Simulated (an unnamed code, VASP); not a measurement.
# Cross-check of Os (hcp) between VASP and the unnamed code, part 2 of 2

One calculation is typed for both programs; each brings its own data sets. How far apart do they land? The cell is taken from a series of runs on this material, whose earlier steps may have relaxed, scaled, displaced or heated it; both programs get it as it stands.

VASP 6.6.1 and the unnamed code.

So far. Step 2 (unnamed code: single point, B3LYP): The run ends at a pressure of 14.27 GPa.

## 3. VASP: single point, B3LYP

Level of this step: B3LYP; plane waves and PAW (Os) (VASP).

The same cell, functional (in two slightly different forms), mesh and smearing now go to VASP, with its own data sets.

Lines of VASP's logs that name or quote its potential files are left out.

The run reads the wave functions of an earlier VASP run, which isn't shown here.

Input file INCAR:

```
SYSTEM = Os
PREC = Accurate
ENCUT = 400
EDIFF = 1E-06
NELM = 100
ISMEAR = -1
SIGMA = 0.05
LREAL = .FALSE.
ALGO = Normal
LHFCALC = .TRUE.
AEXX = 0.2
GGA = B3
AGGAX = 0.72
AGGAC = 0.81
ALDAC = 0.19
LASPH = .TRUE.
NBANDS = 14
PRECFOCK = Fast
LORBIT = 11
LWAVE = .FALSE.
LCHARG = .FALSE.
KPAR = 8
ISIF = 2
```

Input file POSCAR:

```
Os
1.0
    2.7281517445      0.0000000000      0.0000000000
   -1.3640758722      2.3626487161      0.0000000000
    0.0000000000      0.0000000000      4.3092182406
Os
2
Direct
    0.3333333333      0.6666666667      0.2500000000
    0.6666666667      0.3333333333      0.7500000000
```

Input file KPOINTS:

```
Automatic mesh
0
Gamma
9 9 5
0 0 0
```

The projector-augmented-wave data sets are Os (PBE family, release 64).

Run with:

```bash
mpirun -np 8 vasp_std
```

Numbers of over 12 decimals in the logs are rounded to 6 here.

Log:

```text
[banner, memory and clock lines left out]
running    8 mpi-ranks, on    1 nodes
 distrk:  each k-point on    1 cores,    8 groups
 distr:  one band on    1 cores,    1 groups

 POSCAR found type information on POSCAR Os
 POSCAR found :  1 types and       2 ions
|                                                                             |
|           W    W    AA    RRRRR   N    N  II  N    N   GGGG   !!!           |
|           W    W   A  A   R    R  NN   N  II  NN   N  G    G  !!!           |
|           W    W  A    A  R    R  N N  N  II  N N  N  G       !!!           |
|           W WW W  AAAAAA  RRRRR   N  N N  II  N  N N  G  GGG   !            |
|           WW  WW  A    A  R   R   N   NN  II  N   NN  G    G                |
|           W    W  A    A  R    R  N    N  II  N    N   GGGG   !!!           |
|                                                                             |
|     For optimal performance we recommend to set                             |
|       NCORE = 2 up to number-of-cores-per-socket                            |
|     NCORE specifies how many cores store one orbital (NPAR=cpu/NCORE).      |
|     This setting can greatly improve the performance of VASP for DFT.       |
|     The default, NCORE=1 might be grossly inefficient on modern             |
|     multi-core architectures or massively parallel machines. Do your        |
|     Unfortunately you need to use the default for GW and RPA                |
|     calculations (for HF NCORE is supported but not extensively tested      |
|     yet).                                                                   |
|                                                                             |

|                                                                             |
|               ----> ADVICE to this user running VASP <----                  |
|                                                                             |
|     You enforced a specific xc type in the INCAR file but a different       |
|     [... a line on the potential file left out ...]
|     I HOPE YOU KNOW WHAT YOU ARE DOING!                                     |
|                                                                             |

 LDA part: xc-table for (Slater(with rela. corr.)+VWN3), standard interpolation
 found WAVECAR, reading the header
 POSCAR, INCAR and KPOINTS ok, starting setup
 FFT: planning ... GRIDC
 FFT: planning ... GRID_SOFT
 FFT: planning ... GRID
 reading WAVECAR
 the WAVECAR file was read successfully
 initial charge from wavefunction
 entering main loop
       N       E                     dE             d eps       ncg     rms          rms(c)
DAV:   1    -0.239578220867E+02   -0.23958E+02   -0.27937E-01  1008   0.569E+00    0.859E-01
DAV:   2    -0.239604993791E+02   -0.26773E-02   -0.79025E-03  1044   0.932E-01    0.784E-01
DAV:   3    -0.239601514300E+02    0.34795E-03   -0.99878E-04  1272   0.324E-01    0.570E-01
DAV:   4    -0.239601735209E+02   -0.22091E-04   -0.35749E-04  1278   0.180E-01    0.395E-01
DAV:   5    -0.239601738577E+02   -0.33684E-06   -0.61398E-05  1290   0.764E-02    0.261E-01
DAV:   6    -0.239601783164E+02   -0.44587E-05   -0.80936E-06  1308   0.279E-02    0.165E-01
DAV:   7    -0.239601825175E+02   -0.42011E-05   -0.86122E-07   670   0.971E-03    0.103E-01
DAV:   8    -0.239601868935E+02   -0.43760E-05   -0.44814E-07   564   0.624E-03    0.602E-02
DAV:   9    -0.239601924192E+02   -0.55256E-05   -0.96253E-08   534   0.314E-03    0.370E-02
DAV:  10    -0.239602003063E+02   -0.78872E-05   -0.50572E-08   528   0.206E-03    0.219E-02
DAV:  11    -0.239602123443E+02   -0.12038E-04   -0.25137E-08   522   0.152E-03    0.136E-02
DAV:  12    -0.239602313181E+02   -0.18974E-04   -0.25890E-08   516   0.139E-03    0.851E-03
DAV:  13    -0.239602612479E+02   -0.29930E-04   -0.32577E-08   516   0.155E-03    0.591E-03
DAV:  14    -0.239603064213E+02   -0.45173E-04   -0.51128E-08   522   0.187E-03    0.472E-03
DAV:  15    -0.239603670172E+02   -0.60596E-04   -0.72741E-08   522   0.222E-03    0.433E-03
DAV:  16    -0.239604318668E+02   -0.64850E-04   -0.94190E-08   516   0.249E-03    0.405E-03
DAV:  17    -0.239604809622E+02   -0.49095E-04   -0.94620E-08   516   0.249E-03    0.350E-03
DAV:  18    -0.239605054405E+02   -0.24478E-04   -0.69599E-08   504   0.215E-03    0.272E-03
DAV:  19    -0.239605137769E+02   -0.83364E-05   -0.35719E-08   504   0.159E-03    0.192E-03
DAV:  20    -0.239605159741E+02   -0.21972E-05   -0.16234E-08   504   0.109E-03    0.127E-03
DAV:  21    -0.239605164826E+02   -0.50855E-06   -0.59493E-09   504   0.692E-04
   1 F= -.23960516E+02 E0= -.23959034E+02  d E =-.296473E-02
```

From OUTCAR (step 3):

```text
ion  position               nearest neighbor table
   1  0.333  0.667  0.250-   2 2.67   2 2.67   2 2.67   2 2.67   2 2.67   2 2.67
   2  0.667  0.333  0.750-   1 2.67   1 2.67   1 2.67   1 2.67   1 2.67   1 2.67

  LATTYP: Found a hexagonal cell.
 ALAT       =     2.7281517445
 C/A-ratio  =     1.5795375933

 Subroutine GETGRP returns: Found 24 space group operations
 (whereof 12 operations were pure point group operations)

The static configuration has the point symmetry D_3d.
 The point group associated with its full space group is D_6h.

 Found     36 irreducible k-points:

   k-points           NKPTS =     36   k-points in BZ     NKDIM =    405   number of bands    NBANDS=     14

   dimension x,y,z NGX =    18 NGY =   18 NGZ =   28
   dimension x,y,z NGXF=    36 NGYF=   36 NGZF=   56

   ENCUT  =  400.0 eV  29.40 Ry    5.42 a.u.   4.45  4.45  7.03*2*pi/ulx,y,z

   NELECT =      16.0000    total number of electrons

 k-points in reciprocal lattice and weights: Automatic mesh
   0.00000000  0.00000000  0.00000000       0.002
   0.11111111  0.00000000  0.00000000       0.015
   0.22222222  0.00000000  0.00000000       0.015
   0.33333333  0.00000000  0.00000000       0.015
   0.44444444  0.00000000  0.00000000       0.015
   0.11111111  0.11111111  0.00000000       0.015
   0.22222222  0.11111111  0.00000000       0.030
   0.33333333  0.11111111  0.00000000       0.030
   0.44444444  0.11111111  0.00000000       0.015
[...]
0.33333333  0.22222222  0.40000000       0.059
   0.33333333  0.33333333  0.40000000       0.010

  exchange ACFDT corr.  =         0.00000000  see jH, gK, PRB 81, 115126

 average (electrostatic) potential at core
       1 -38.9553       2 -38.9553

 E-fermi :   9.9709

 k-point     1 :       0.0000    0.0000    0.0000
  band No.  band energies     occupation
    ...
      6       6.7594      2.00000
      7       6.7594      2.00000
      8       7.4785      2.00000
      9       7.4785      2.00000
     10       9.6477      1.99689
     11      11.9426      0.00000
     12      11.9426      0.00000
     13      20.1294      0.00000
     14      25.2193      0.00000

 k-point     2 :       0.1111    0.0000    0.0000
  band No.  band energies     occupation
    ...
      6       6.7331      2.00000
      7       6.9073      2.00000
      8       7.1188      2.00000
      9       7.2503      2.00000
     10       8.1099      2.00000
     11      12.1825      0.00000
     12      14.3535      0.00000
     13      20.0728      0.00000
     14      26.2411      0.00000

 k-point     3 :       0.2222    0.0000    0.0000
  band No.  band energies     occupation
    ...
      6       6.3764      2.00000
      7       7.3279      2.00000
      8       7.8971      2.00000
      9       8.2250      2.00000
     10       8.6735      2.00000
     11      12.6147      0.00000
     12      17.6089      0.00000
     13      19.7543      0.00000
     14      26.3184      0.00000

  Total        3.1714151      3.1714151      3.1937933      0.0000000     -0.0000000      0.0000000
  in kB      182.9352950    182.9352950    184.2261291      0.0000000     -0.0000000      0.0000000
  external PRESSURE =     183.3655730 kB  Pullay stress =       0.0000000 kB

  energy-cutoff  :      400.00
  volume of cell :       27.78
      direct lattice vectors                 reciprocal lattice vectors
     2.728151744  0.000000000  0.000000000     0.366548526  0.211626890  0.000000000
    -1.364075872  2.362648716  0.000000000     0.000000000  0.423253780  0.000000000
     0.000000000  0.000000000  4.309218241     0.000000000  0.000000000  0.232060653

 POSITION                                       TOTAL-FORCE (eV/Angst)
 -----------------------------------------------------------------------------------
     -0.00000      1.57510      1.07730        -0.000000      0.000000      0.000000
      1.36408      0.78755      3.23191         0.000000     -0.000000     -0.000000
 -----------------------------------------------------------------------------------
    total drift:                               -0.000000     -0.000000      0.000000

  FREE ENERGIE OF THE ION-ELECTRON SYSTEM (eV)
  ---------------------------------------------------
  free  energy   TOTEN  =       -23.9605164826 eV

  energy  without entropy=      -23.9575517576  energy(sigma->0) =      -23.95903412

 total charge
# of ion       s       p       d       tot
------------------------------------------
    1        0.693   0.788   6.141   7.622
    2        0.693   0.788   6.141   7.622
--------------------------------------------------
tot          1.385   1.577  12.282  15.244

[... 3 further parts left out ...]
```

The k-mesh is coarse for a metal.

The run ends at a pressure of 18.34 GPa.

## 4. Comparison

Known differences besides the potentials themselves: exact exchange at q = 0 is treated differently, which shows on coarse meshes; VASP keeps PBE cores, the unnamed code makes them for the functional; the data sets hold 32 valence electrons in the unnamed code (on its default PAW (the set named soft_2) files) and 16 in VASP; the cutoff is 420 eV in the unnamed code and 400 eV in VASP; VASP's log shows a relativistic correction to its local exchange, the unnamed code's none; VASP takes a coarser grid for exact exchange (PRECFOCK = Fast). Total energies have different zeros and are not compared.

Compared:

| quantity | unnamed code | VASP | difference |
| --- | --- | --- | --- |
| pressure (GPa) | 14.27 | 18.34 | -4.07 |

## 5. Results

| Item | Value |
| --- | --- |
| difference in pressure (single point, B3LYP) | -4.1 GPa |

What this shows: The difference in pressure is -4.1 GPa (single point, B3LYP), beyond the 1 GPa picked in this series as the mark of a large difference. The data sets hold unlike numbers of valence electrons (32 in the unnamed code and 16 in VASP), so part of the differences may come from the potentials. What causes the difference of the single point, B3LYP pair stays open here. Such differences can come from data sets, numerical settings and the points named under the comparisons, not from the functional's error against experiment.

[Lines on the potential files, build, host, timing and source positions are cut from VASP's logs without a mark.]

[Logs are printed without paths, hosts, clocks, repeated set-up lines and the standing remarks that a program may print on its own settings, such as how far it seeks lower states.]

[Hosts, paths, dates, database ids (printed as entryN), source tags and the programs' standing remarks are cut or masked in the printed files.]

[VASP runs that did not converge can be left out without a line of their own.]
